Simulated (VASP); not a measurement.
# Li (Fm-3m) in VASP: single point with LDA

Aim: the single point of Li with LDA.

All numbers are computed with VASP 6.6.1; they aren't measurements. Logs are shortened: lines on timing, memory, paths and dates and some standing lists are left out, and cuts for length are marked.

## 1. The undisturbed crystal

It takes space group Fm-3m (No. 225, cubic). Conventional cell: a = 4.404 Å, b = 4.404 Å, c = 4.404 Å, α = 90.00°, β = 90.00°, γ = 90.00°. Around Li (site symmetry m-3m) lie 12 Li at 3.11 Å.

This isn't the form of Li at room conditions, which is bcc.

## 2. Single point, LDA (functional lda, volume scaled by 1.04)

Contents of INCAR:

```
ALGO = Normal
EDIFF = 1E-7
ENCUT = 520
ISIF = 2
ISMEAR = -1
LASPH = True
LCHARG = True
LELF = True
LREAL = False
LVHAR = True
LWAVE = False
NBANDS = 8
NELM = 100
PREC = Accurate
SIGMA = 0.05
```

Contents of KPOINTS:

```
k-points
0
Gamma
  16 16 16
```

Contents of POSCAR:

```
Li
1.0
    0.0000000000      2.2309770072      2.2309770072
    2.2309770072      0.0000000000      2.2309770072
    2.2309770072      2.2309770072      0.0000000000
Li
1
Direct
    0.0000000000      0.0000000000      0.0000000000
```

Potentials or basis: VASP PAW LDA potentials, release 64 (Li_sv).

Launch:

```
$ cat potpaw_LDA.64/Li_sv/POTCAR > POTCAR
$ mpirun -np 1 vasp_std > vasp.out
```

OUTCAR:

```text
EDIFF = 1E-7
   ENCUT = 520
   ISIF = 2
   ISMEAR = -1
   LASPH = True
   LREAL = False
   NELM = 100
   PREC = Accurate

 ion  position               nearest neighbor table
   1  0.000  0.000  0.000-

  LATTYP: Found a face centered cubic cell.
 ALAT       =     4.4619540144

  Lattice vectors:

 A1 = (   0.0000000000,   2.2309770072,   2.2309770072)
 A2 = (   2.2309770072,   0.0000000000,   2.2309770072)
 A3 = (   2.2309770072,   2.2309770072,   0.0000000000)

Analysis of symmetry for initial positions (statically):
=====================================================================
 Subroutine PRICEL returns:
 Original cell was already a primitive cell.

 Routine SETGRP: Setting up the symmetry group for a
 face centered cubic supercell.

 Subroutine GETGRP returns: Found 48 space group operations
 (whereof 48 operations were pure point group operations)
 out of a pool of 48 trial point group operations.

The static configuration has the point symmetry O_h .

Analysis of symmetry for dynamics (positions and initial velocities):
=====================================================================
 Subroutine PRICEL returns:
 Original cell was already a primitive cell.

 Routine SETGRP: Setting up the symmetry group for a
 face centered cubic supercell.

 Subroutine GETGRP returns: Found 48 space group operations
 (whereof 48 operations were pure point group operations)
 out of a pool of 48 trial point group operations.

The dynamic configuration has the point symmetry O_h .

 Subroutine INISYM returns: Found 48 space group operations
 (whereof 48 operations are pure point group operations),
 and found     1 'primitive' translations

----------------------------------------------------------------------------------------

                                     Primitive cell

  volume of cell :      22.2083

  direct lattice vectors                    reciprocal lattice vectors
     0.000000000  2.230977007  2.230977007    -0.224117057  0.224117057  0.224117057
     2.230977007  0.000000000  2.230977007     0.224117057 -0.224117057  0.224117057
     2.230977007  2.230977007  0.000000000     0.224117057  0.224117057 -0.224117057

  length of vectors
     3.155077941  3.155077941  3.155077941     0.388182129  0.388182129  0.388182129

  position of ions in fractional coordinates (direct lattice)
     0.000000000  0.000000000  0.000000000

  ion indices of the primitive-cell ions
   primitive index   ion index
                 1           1

----------------------------------------------------------------------------------------

 KPOINTS: k-points

Automatic generation of k-mesh.
 Grid dimensions read from file:
 generate k-points for:   16   16   16

 Generating k-lattice:

  Cartesian coordinates                     Fractional coordinates (reciprocal lattice)
    -0.014007316  0.014007316  0.014007316     0.062500000  0.000000000  0.000000000
     0.014007316 -0.014007316  0.014007316     0.000000000  0.062500000  0.000000000
     0.014007316  0.014007316 -0.014007316     0.000000000  0.000000000  0.062500000

  Length of vectors
     0.024261383  0.024261383  0.024261383

  Shift w.r.t. Gamma in fractional coordinates (k-lattice)
     0.000000000  0.000000000  0.000000000

 Subroutine IBZKPT returns following result:
 ===========================================

 Found    145 irreducible k-points:

 Following reciprocal coordinates:
            Coordinates               Weight
  0.000000  0.000000  0.000000      1.000000
  0.062500  0.000000  0.000000      8.000000
  0.125000  0.000000  0.000000      8.000000
  0.187500  0.000000  0.000000      8.000000
  0.250000  0.000000  0.000000      8.000000
  0.312500  0.000000  0.000000      8.000000
[... 16 lines left out ...]
 -0.125000  0.062500  0.000000     24.000000
 -0.062500  0.062500  0.000000     12.000000
 [... further k-points ...]
   k-points           NKPTS =    145   k-points in BZ     NKDIM =    145   number of bands    NBANDS=      8
   number of dos      NEDOS =    301   number of ions     NIONS =      1
   total plane-waves  NPLWV =  13824
   dimension x,y,z NGX =    24 NGY =   24 NGZ =   24
   dimension x,y,z NGXF=    48 NGYF=   48 NGZF=   48
   ions per type =               1
   NGX,Y,Z   is equivalent  to a cutoff of  12.65, 12.65, 12.65 a.u.
   NGXF,Y,Z  is equivalent  to a cutoff of  25.29, 25.29, 25.29 a.u.
 SYSTEM =  unknown system
   PREC   = accura    normal or accurate (medium, high low for compatibility)
   ISTART =      0    job   : 0-new  1-cont  2-samecut
   ICHARG =      2    charge: 1-file 2-atom 10-const
   ISPIN  =      1    spin polarized calculation?
   LNONCOLLINEAR =      F non collinear calculations
   LSORBIT =      F    spin-orbit coupling
   LASPH  =      T    aspherical Exc in radial PAW
   ENCUT  =  520.0 eV  38.22 Ry    6.18 a.u.   5.87  5.87  5.87*2*pi/ulx,y,z
   NELM   =    100;   NELMIN=  2; NELMDL= -5     # of ELM steps
   EDIFF  = 0.1E-06   stopping-criterion for ELM
   LREAL  =      F    real-space projection
   EDIFFG = 0.1E-05   stopping-criterion for IOM
   NSW    =      0    number of steps for IOM
   IBRION =     -1    ionic relax: 0-MD 1-quasi-New 2-CG
   NFREE  =      0    steps in history (QN), initial steepest desc. (CG)
   ISIF   =      2    stress and relaxation
   ISYM   =      2    0-nonsym 1-usesym 2-fastsym
   POTIM  = 0.5000    time-step for ionic-motion
   TEBEG  =    0.0;   TEEND  =   0.0 temperature during run
   PSTRESS=    0.0 pullay stress
   NELECT =       3.0000    total number of electrons
   NUPDOWN=      -1.0000    fix difference up-down
   EMIN   =  10.00;   EMAX   =-10.00  energy-range for DOS
   EFERMI =   0.00;   METHOD = LEGACY
   ISMEAR =    -1;   SIGMA  =   0.05  broadening in eV -4-tet -1-fermi 0-gaus
   EFERMI_NEDOS =   21; number of points for ismear=-14 and -15
   IALGO  =     38    algorithm
   IMIX   =      4    mixing-type and parameters
     AMIX     =   0.40;   BMIX     =  1.00
     AMIX_MAG =   1.60;   BMIX_MAG =  1.00
  volume/ion in A,a.u.               =      22.21       149.87
  Fermi-wavevector in a.u.,A,eV,Ry     =   0.839995  1.587361  9.600162  0.705592
  Thomas-Fermi vector in A             =   1.954305
   LORBIT       =      0    0 simple, 1 ext, 2 COOP (PROOUT), +10 PAW based schemes
   GGA     = CA    functional components
   LHFCALC =     F    Hartree Fock is set to
   AEXX    =    0.0000 exact exchange contribution
   IVDW    =     0    specifies the selected vdW correction
   LEPSILON=     F    determine dielectric tensor
   LRPA    =     F    only Hartree local field effects (RPA)
 non-spin polarized calculation
  energy-cutoff  :      520.00
  volume of cell :       22.21
 maximum number of plane-waves:       612
   NGX = 11   NGY = 11   NGZ = 11

 number of electron       3.0000011 magnetization

 Free energy of the ion-electron system (eV)
  ---------------------------------------------------
  ext. energy  EPLUGINS =         0.00000000
  ---------------------------------------------------
  free energy    TOTEN  =        -2.02979236 eV

  energy without entropy =       -2.02606312  energy(sigma->0) =       -2.02792774

 E-fermi :   0.3448     XC(G=0):  -6.9176

 val. band max:        0.2659511671   @ k =   0.4375   0.3750   0.0625
 cond. band min:       0.3540759454   @ k =   0.4375   0.3125   0.0000
 fundamental gap:      0.0881247783
 Fermi energy:         0.3448341442

 k-point     1 :       0.0000    0.0000    0.0000
  band No.  band energies     occupation
      1     -45.4368      2.00000
      2      -3.0263      2.00000
      3      13.5775      0.00000
      4      13.5775      0.00000
      5      13.5775      0.00000
      6      17.5648      0.00000
      7      17.5648      0.00000
      8      17.5648      0.00000

 k-point     2 :       0.0625    0.0000    0.0000
  band No.  band energies     occupation
      1     -45.4362      2.00000
      2      -2.9596      2.00000
      3      12.9093      0.00000
      4      13.4391      0.00000
      5      13.4391      0.00000
      6      16.9215      0.00000
      7      17.8157      0.00000
      8      17.8157      0.00000

 k-point     3 :       0.1250    0.0000    0.0000
  band No.  band energies     occupation
      1     -45.4346      2.00000
      2      -2.7599      2.00000
      3      11.3519      0.00000
      4      13.1197      0.00000
      5      13.1197      0.00000
      6      16.7735      0.00000
      7      18.3803      0.00000
      8      18.3803      0.00000

 k-point     4 :       0.1875    0.0000    0.0000
  band No.  band energies     occupation
      1     -45.4323      2.00000
      2      -2.4279      2.00000
      3       9.5564      0.00000
      4      12.7668      0.00000
      5      12.7668      0.00000
      6      16.9903      0.00000
      7      18.5825      0.00000
      8      18.5825      0.00000

 k-point     5 :       0.2500    0.0000    0.0000
  band No.  band energies     occupation
      1     -45.4297      2.00000
      2      -1.9654      2.00000
      3       7.7935      0.00000
      4      12.4629      0.00000
      5      12.4629      0.00000
      6      17.2581      0.00000
      7      17.9662      0.00000
      8      17.9662      0.00000
[... 177 lines left out ...]
 k-point    22 :      -0.1875    0.0625    0.0000
  band No.  band energies     occupation
      1     -45.4311      2.00000
      2      -2.2280      2.00000
      3       8.9748      0.00000
      4      11.6535      0.00000
      5      13.2502      0.00000
      6      16.9423      0.00000
      7      18.0146      0.00000
      8      18.2424      0.00000

 k-point    23 :      -0.1250    0.0625    0.0000
  band No.  band energies     occupation
      1     -45.4335      2.00000
      2      -2.6046      2.00000
      3      10.7523      0.00000
      4      12.0159      0.00000
      5      13.5327      0.00000
      6      16.6787      0.00000
      7      18.1667      0.00000
      8      19.0195      0.00000

 k-point    24 :      -0.0625    0.0625    0.0000
  band No.  band energies     occupation
      1     -45.4353      2.00000
      2      -2.8486      2.00000
      3      12.3420      0.00000
      4      12.5240      0.00000
      5      13.6331      0.00000
      6      16.5830      0.00000
      7      17.8000      0.00000
      8      18.7960      0.00000

 [... further k-points ...]
[... 5 lines left out ...]
  --------------------------------------------------------------------------------------
  -------------------------------------------------------------------------------------
  Total       -0.2670245     -0.2670245     -0.2670245     -0.0000000      0.0000000     -0.0000000
  in kB      -19.2639976    -19.2639976    -19.2639976     -0.0000000      0.0000000     -0.0000000
  external PRESSURE =     -19.2639976 kB  Pullay stress =       0.0000000 kB

 VOLUME and BASIS-vectors are now :
 -----------------------------------------------------------------------------
  energy-cutoff  :      520.00
  volume of cell :       22.21
      direct lattice vectors                 reciprocal lattice vectors
     0.000000000  2.230977007  2.230977007    -0.224117057  0.224117057  0.224117057
     2.230977007  0.000000000  2.230977007     0.224117057 -0.224117057  0.224117057
     2.230977007  2.230977007  0.000000000     0.224117057  0.224117057 -0.224117057

 POSITION                                       TOTAL-FORCE (eV/Angst)
 -----------------------------------------------------------------------------------
      0.00000      0.00000      0.00000        -0.000000     -0.000000      0.000000
 -----------------------------------------------------------------------------------
    total drift:                               -0.000000      0.000000     -0.000000

  FREE ENERGIE OF THE ION-ELECTRON SYSTEM (eV)
  ---------------------------------------------------
  free  energy   TOTEN  =        -2.0297923619 eV

  energy  without entropy=       -2.0260631174  energy(sigma->0) =       -2.02792774
```

Wall time 13 s (1 thread of Intel Xeon 6975P-C, shared host); peak memory 0.13 GiB.

What came out:

```
Free energy            : -2.0298 eV
Band gap on the k mesh : none (metal or under the smearing width)
```

Levels at points of the mesh, in eV from the Fermi level:
```
           k point  band 1  band 2  band 3  band 4  band 5
(0.00, 0.00, 0.00)  -45.78   -3.37   13.23   13.23   13.23
(0.50, 0.00, 0.00)  -45.77    0.02    2.68   11.65   11.65
(0.50, 0.50, 0.00)  -45.76    1.44    4.45    7.83    7.83
```

Caveat: the cutoff is under 1.25 times the usual one of these potentials, so pressure, stress and relaxed cells hold a basis-set (Pulay) error.
